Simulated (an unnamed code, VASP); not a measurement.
# Cross-check of HfSeS between VASP and the unnamed code

One calculation is typed for both programs; each brings its own data sets. How far apart do they land? The cell is taken from a series of runs on this material, whose earlier steps may have relaxed, scaled, displaced or heated it; both programs get it as it stands.

Method: plane waves, with VASP 6.6.1 beside it; PBEsol with D4, in the unnamed code.

## (1) The starting structure

The structure is trigonal, space group P3m1 (No. 156). The conventional cell has a = 3.625 Å, b = 3.625 Å, c = 5.874 Å, α = 90.00°, β = 90.00°, γ = 120.00°. Hf has 3 S at 2.52 Å and 3 Se at 2.65 Å nearest. Se has 3 Hf at 2.65 Å nearest. Nearest to S lie 3 Hf at 2.52 Å. Farther neighbours and most contacts between anions are not listed.

## (2) VASP: zone-centre phonons, PBEsol with D4

Second derivatives magnify differences that forces hide, and they need a tight electronic threshold.

Lines of VASP's logs that name or quote its potential files are left out.

INCAR reads:

```
SYSTEM = HfSeS
PREC = Accurate
ENCUT = 500
EDIFF = 1E-08
NELM = 120
ISMEAR = -1
SIGMA = 0.1
LREAL = .FALSE.
ALGO = Normal
GGA = PS
IVDW = 13
NELECT = 21.88
NBANDS = 16
LASPH = .TRUE.
LORBIT = 11
LWAVE = .FALSE.
LCHARG = .FALSE.
ISIF = 2
IBRION = 6
NFREE = 2
POTIM = 0.015
NSW = 1
GGA_COMPAT = .FALSE.
KPAR = 2
```

POSCAR reads:

```
HfSeS
1.0
    3.6245334484     -0.0000002826      0.0000000000
   -1.8122664794      3.1389381845      0.0000000000
    0.0000000000      0.0000000000      5.8735382465
Hf Se S
1 1 1
Direct
    0.0000000000      0.0000000000      0.9872428837
    0.3333333333      0.6666666667      0.2646622932
    0.6666666667      0.3333333333      0.7480948231
```

KPOINTS reads:

```
Automatic mesh
0
Gamma
12 12 6
0 0 0
```

Potentials, in the order of the species: Hf_pv, Se and S (PBE family, release 64).

On the command line:

```sh
> mpirun -np 2 vasp_std
```

Numbers of over 12 decimals in the logs are rounded to 6 here.

What it wrote:

```text
[banner, memory and clock lines left out]
running    2 mpi-ranks, on    1 nodes
 distrk:  each k-point on    1 cores,    2 groups
 distr:  one band on    1 cores,    1 groups

 POSCAR found type information on POSCAR HfSeS
 POSCAR found :  3 types and       3 ions
|                                                                             |
|               ----> ADVICE to this user running VASP <----                  |
|                                                                             |
|     You enforced a specific xc type in the INCAR file but a different       |
|     [... a line on the potential file left out ...]
|     I HOPE YOU KNOW WHAT YOU ARE DOING!                                     |
|                                                                             |

 LDA part: xc-table for (Slater+PW92), standard interpolation
 POSCAR, INCAR and KPOINTS ok, starting setup
 FFT: planning ... GRIDC
 FFT: planning ... GRID_SOFT
 FFT: planning ... GRID
 WAVECAR not read
 entering main loop
       N       E                     dE             d eps       ncg     rms          rms(c)
DAV:   1     0.838268201133E+02    0.83827E+02   -0.10174E+04  3208   0.112E+03
DAV:   2    -0.203365234080E+02   -0.10416E+03   -0.10207E+03  4256   0.239E+02
DAV:   3    -0.248518080952E+02   -0.45153E+01   -0.44880E+01  4464   0.444E+01
DAV:   4    -0.248963537293E+02   -0.44546E-01   -0.44535E-01  4248   0.514E+00
DAV:   5    -0.248972065288E+02   -0.85280E-03   -0.85272E-03  4560   0.644E-01BRMIX: very serious problems
 the old and the new charge density differ
 old charge density:    22.00000 new   21.88000
BRMIX: very serious problems
 the old and the new charge density differ
 old charge density:    22.00000 new   21.88000
    0.506E+01
DAV:   6    -0.236824264650E+02    0.12148E+01   -0.36816E+00  4048   0.946E+00    0.365E+01
DAV:   7    -0.236187101438E+02    0.63716E-01   -0.14447E+00  4408   0.726E+00    0.335E+00
DAV:   8    -0.235724234041E+02    0.46287E-01   -0.19000E-01  4048   0.275E+00    0.169E+00
DAV:   9    -0.235687733846E+02    0.36500E-02   -0.28579E-02  4560   0.101E+00    0.582E-01
DAV:  10    -0.235689068470E+02   -0.13346E-03   -0.23316E-03  4048   0.286E-01    0.245E-01
DAV:  11    -0.235689481922E+02   -0.41345E-04   -0.19701E-04  4480   0.913E-02    0.248E-01
DAV:  12    -0.235689220962E+02    0.26096E-04   -0.86760E-05  4064   0.526E-02    0.416E-02
DAV:  13    -0.235689223762E+02   -0.28001E-06   -0.66217E-06  4568   0.162E-02    0.887E-03
DAV:  14    -0.235689223248E+02    0.51393E-07   -0.33033E-07  4352   0.398E-03    0.274E-03
DAV:  15    -0.235689223485E+02   -0.23669E-07   -0.28172E-08  4280   0.110E-03    0.133E-03
DAV:  16    -0.235689223524E+02   -0.38544E-08   -0.50644E-09  2632   0.449E-04
   1 F= -.24093985E+02 E0= -.24085833E+02  d E =-.163048E-01
[... from here on, the cycles between the ionic steps are left out ...]
   2 F= -.24093463E+02 E0= -.24085306E+02  d E =-.163151E-01
   3 F= -.24093463E+02 E0= -.24085306E+02  d E =-.163151E-01
   5 F= -.24094243E+02 E0= -.24086170E+02  d E =-.161454E-01
   6 F= -.24093531E+02 E0= -.24085378E+02  d E =-.163076E-01
   7 F= -.24093531E+02 E0= -.24085378E+02  d E =-.163076E-01
   8 F= -.24094303E+02 E0= -.24086240E+02  d E =-.161262E-01
   9 F= -.24091433E+02 E0= -.24083186E+02  d E =-.164928E-01
  10 F= -.24093385E+02 E0= -.24085231E+02  d E =-.163076E-01
  11 F= -.24093385E+02 E0= -.24085231E+02  d E =-.163076E-01
  12 F= -.24093407E+02 E0= -.24085240E+02  d E =-.163343E-01
 Finite differences progress:
  Degree of freedom:   6/  6
  Displacement:        1/  2
  Total:              11/ 12
 bond charge predicted
       N       E                     dE             d eps       ncg     rms          rms(c)
DAV:   1    -0.235643975975E+02    0.39429E-02   -0.98588E-01  3200   0.474E+00    0.967E-01
DAV:   2    -0.235675428264E+02   -0.31452E-02   -0.39865E-02  4544   0.119E+00    0.486E-01
DAV:   3    -0.235673925716E+02    0.15025E-03   -0.73310E-04  3888   0.173E-01    0.219E-01
DAV:   4    -0.235673677865E+02    0.24785E-04   -0.19119E-04  4544   0.717E-02    0.677E-02
DAV:   5    -0.235673672545E+02    0.53205E-06   -0.12551E-05  4096   0.226E-02    0.209E-02
DAV:   6    -0.235673661447E+02    0.11097E-05   -0.23141E-06  4424   0.870E-03    0.138E-02
DAV:   7    -0.235673659226E+02    0.22211E-06   -0.16697E-06  4120   0.642E-03    0.359E-03
DAV:   8    -0.235673659076E+02    0.14990E-07   -0.20648E-07  4104   0.263E-03    0.119E-03
DAV:   9    -0.235673659187E+02   -0.11080E-07   -0.75297E-09  2496   0.605E-04    0.589E-04
DAV:  10    -0.235673659250E+02   -0.63187E-08   -0.24915E-09  1968   0.317E-04
  13 F= -.24092423E+02 E0= -.24084284E+02  d E =-.162777E-01
 Finite differences progress:
  Degree of freedom:   6/  6
  Displacement:        2/  2
  Total:              12/ 12
```

Hardware: 2 MPI ranks of Intel Xeon Platinum 8375C at 2.90GHz (Ice Lake), shared host.

Parts of OUTCAR (step 2):

```text
NELECT = 21.88

 ion  position               nearest neighbor table
   1  0.000  0.000  0.987-   3 2.52   3 2.52   3 2.52   2 2.65   2 2.65   2 2.65
   2  0.333  0.667  0.265-   1 2.65   1 2.65   1 2.65
   3  0.667  0.333  0.748-   1 2.52   1 2.52   1 2.52

  LATTYP: Found a hexagonal cell.
 ALAT       =     3.6245334484
 C/A-ratio  =     1.6204949768

 Subroutine GETGRP returns: Found  6 space group operations
 (whereof  6 operations were pure point group operations)

The static configuration has the point symmetry C_3v.

 Found    100 irreducible k-points:

   k-points           NKPTS =    100   k-points in BZ     NKDIM =    100   number of bands    NBANDS=     16

   dimension x,y,z NGX =    28 NGY =   28 NGZ =   48
   dimension x,y,z NGXF=    56 NGYF=   56 NGZF=   96

   ENCUT  =  500.0 eV  36.75 Ry    6.06 a.u.   6.61  6.61 10.71*2*pi/ulx,y,z

 k-points in reciprocal lattice and weights: Automatic mesh
   0.00000000  0.00000000  0.00000000       0.001
   0.08333333  0.00000000  0.00000000       0.007
   0.16666667 -0.00000000  0.00000000       0.007
   0.25000000  0.00000000  0.00000000       0.007
   0.33333333  0.00000000  0.00000000       0.007
   0.41666667  0.00000000  0.00000000       0.007
   0.50000000  0.00000000  0.00000000       0.003
   0.08333333  0.08333333  0.00000000       0.007
   0.16666667  0.08333333  0.00000000       0.014
[...]
0.33333333  0.25000000  0.50000000       0.014
   0.33333333  0.33333333  0.50000000       0.002

 average (electrostatic) potential at core
       1 -38.6177       2 -53.6185       3 -87.3177

 E-fermi :   3.5220

 k-point     1 :       0.0000    0.0000    0.0000
  band No.  band energies     occupation
    ...
      4      -9.9005      2.00000
      5      -8.1577      2.00000
      6      -1.6522      2.00000
      7       0.8948      2.00000
      8       0.8948      2.00000
      9       3.7739      0.14902
     10       3.8637      0.06353
     11       3.8637      0.06353
     12       5.4086      0.00000
     13       5.4086      0.00000
    ...

 k-point     2 :       0.0833    0.0000    0.0000
  band No.  band energies     occupation
    ...
      6      -1.5440      2.00000
      7       0.7710      2.00000
      8       0.9309      2.00000
      9       3.2028      1.92106
     10       3.6047      0.60852
     11       3.7505      0.18462
     12       5.4110      0.00000
     13       5.6868      0.00000
     14       5.9140      0.00000
     15       8.3376      0.00000
    ...

 k-point     3 :       0.1667   -0.0000    0.0000
  band No.  band energies     occupation
    ...
      7       0.5006      2.00000
      8       1.0183      2.00000
      9       2.0115      2.00000
     10       3.1480      1.95357
     11       3.5205      1.00718
     12       5.1867      0.00000
     13       6.1794      0.00000
     14       6.2662      0.00000
     15       8.4510      0.00000
     16       8.7763      0.00000

  DFT-D4 for vdW energy calculation

  Edisp (eV):   -0.52506

  Total      -1.41831    -1.41831    -1.46643    -0.00000     0.00000     0.00000
  in kB     -34.00542   -34.00542   -35.15900    -0.00000     0.00000     0.00000
  external pressure =      -34.39 kB  Pullay stress =        0.00 kB

  energy-cutoff  :      500.00
  volume of cell :       66.82
      direct lattice vectors                 reciprocal lattice vectors
     3.624533448 -0.000000283  0.000000000     0.275897590  0.159289519  0.000000000
    -1.812266479  3.138938185  0.000000000     0.000000025  0.318579082  0.000000000
     0.000000000  0.000000000  5.873538246     0.000000000  0.000000000  0.170255127

 POSITION                                       TOTAL-FORCE (eV/Angst)
 -----------------------------------------------------------------------------------
      0.00000      0.00000      5.79861         0.000000     -0.000000     -0.235870
      0.00000      2.09263      1.55450        -0.000000      0.000000      0.061083
      1.81227      1.04631      4.37896         0.000000     -0.000000      0.174786
 -----------------------------------------------------------------------------------
    total drift:                                0.000000      0.000000      0.000166

  FREE ENERGIE OF THE ION-ELECTRON SYSTEM (eV)
  ---------------------------------------------------
  free  energy   TOTEN  =       -24.0924232506 eV

  energy  without entropy=      -24.0761455432  energy(sigma->0) =      -24.08428440

 Eigenvectors and eigenvalues of the dynamical matrix
 ----------------------------------------------------

   1 f  =    9.051675 THz    56.873350 2PiTHz  301.931373 cm-1    37.434702 meV
             X         Y         Z           dx          dy          dz
      0.000000  0.000000  5.798609     0.000000    0.000000   -0.327170
      0.000000  2.092625  1.554504     0.000000    0.000000   -0.106426
      1.812267  1.046313  4.393964    -0.000000   -0.000000    0.938953

   2 f  =    6.805684 THz    42.761375 2PiTHz  227.013191 cm-1    28.146036 meV
             X         Y         Z           dx          dy          dz
      0.000000  0.000000  5.798609    -0.117795   -0.160363    0.000000
      0.000000  2.092625  1.554504    -0.175288   -0.238632   -0.000000
      1.812267  1.046313  4.393964     0.553050    0.752909    0.000000

   3 f  =    6.805684 THz    42.761375 2PiTHz  227.013191 cm-1    28.146036 meV
             X         Y         Z           dx          dy          dz
      0.000000  0.000000  5.798609    -0.160363    0.117795    0.000000
      0.000000  2.092625  1.554504    -0.238632    0.175288   -0.000000
      1.812267  1.046313  4.393964     0.752909   -0.553050    0.000000

   4 f  =    6.453774 THz    40.550256 2PiTHz  215.274717 cm-1    26.690651 meV
             X         Y         Z           dx          dy          dz
      0.000000  0.000000  5.798609    -0.000000    0.000000   -0.525865
      0.000000  2.092625  1.554504    -0.000000    0.000000    0.846072
      1.812267  1.046313  4.393964     0.000000   -0.000000   -0.087335

   5 f  =    3.622530 THz    22.761027 2PiTHz  120.834595 cm-1    14.981574 meV
             X         Y         Z           dx          dy          dz
      0.000000  0.000000  5.798609     0.347223    0.472691   -0.000000
      0.000000  2.092625  1.554504    -0.473415   -0.644482   -0.000000
      1.812267  1.046313  4.393964    -0.076092   -0.103588   -0.000000

   6 f  =    3.622530 THz    22.761027 2PiTHz  120.834595 cm-1    14.981574 meV
             X         Y         Z           dx          dy          dz
      0.000000  0.000000  5.798609     0.472691   -0.347223    0.000000
      0.000000  2.092625  1.554504    -0.644482    0.473415    0.000000
      1.812267  1.046313  4.393964    -0.103588    0.076092    0.000000

   7 f/i=    0.000540 THz     0.003395 2PiTHz    0.018026 cm-1     0.002235 meV
             X         Y         Z           dx          dy          dz
      0.000000  0.000000  5.798609    -0.612597    0.491051    0.000000
      0.000000  2.092625  1.554504    -0.407571    0.326705    0.000000
      1.812267  1.046313  4.393964    -0.259656    0.208138    0.000000

   8 f/i=    0.000540 THz     0.003395 2PiTHz    0.018026 cm-1     0.002235 meV
             X         Y         Z           dx          dy          dz
      0.000000  0.000000  5.798609    -0.491051   -0.612597   -0.000000
      0.000000  2.092625  1.554504    -0.326705   -0.407571   -0.000000
      1.812267  1.046313  4.393964    -0.208138   -0.259656   -0.000000

   9 f/i=    0.000762 THz     0.004786 2PiTHz    0.025410 cm-1     0.003150 meV
             X         Y         Z           dx          dy          dz
      0.000000  0.000000  5.798609     0.000000   -0.000000    0.785128
      0.000000  2.092625  1.554504     0.000000   -0.000000    0.522336
      1.812267  1.046313  4.393964     0.000000   -0.000000    0.332775

 ELASTIC MODULI CONTR FROM IONIC RELAXATION (kBar)
 Direction    XX          YY          ZZ          XY          YZ          ZX
 --------------------------------------------------------------------------------
 XX        -502.5601   -306.1922   -631.5966     -0.0000    260.1972      0.0001
 YY        -306.1922   -502.5601   -631.5966     -0.0000   -260.1972     -0.0001
 ZZ        -631.5966   -631.5966   -986.5354     -0.0000      0.0000     -0.0000
 XY          -0.0000     -0.0000     -0.0000    -98.1839     -0.0001    260.1970
 YZ         260.1972   -260.1972      0.0000     -0.0001   -693.2349     -0.0000
 ZX           0.0001     -0.0001     -0.0000    260.1970     -0.0000   -693.2336
 --------------------------------------------------------------------------------

 total charge
# of ion       s       p       d       tot
------------------------------------------
    1        0.313   6.518   1.480   8.310
    2        1.468   2.376   0.035   3.879
    3        1.339   2.387   0.000   3.725
--------------------------------------------------
tot          3.119  11.280   1.515  15.914

[... 3 further parts left out ...]
```

CONTCAR:

```
HfSeS
   1.00000000000000
     3.6245334483999998   -0.0000002826000000    0.0000000000000000
    -1.8122664794000001    3.1389381845000002    0.0000000000000000
     0.0000000000000000    0.0000000000000000    5.8735382464999999
  Hf              Se              S
     1     1     1
Direct
     0.0000000000000000    0.0000000000000000    0.9872428836999987
     0.3333333332999970    0.6666666667000030    0.2646622931999971
     0.6666666667000032    0.3333333332999971    0.7455409961952456
```

The cell is charged against a uniform background.

Levels, forces or a CONTCAR printed for this step are those of its last displaced cell, not of the structure at rest.

(Continued in part 2 of 2.)

[Lines on the potential files, build, host, timing and source positions are cut from VASP's logs without a mark.]

[Logs are printed without paths, hosts, clocks, repeated set-up lines and the standing remarks that a program may print on its own settings, such as how far it seeks lower states.]

[Hosts, paths, dates, database ids (printed as entryN), source tags and the programs' standing remarks are cut or masked in the printed files.]

[VASP runs that did not converge can be left out without a line of their own.]
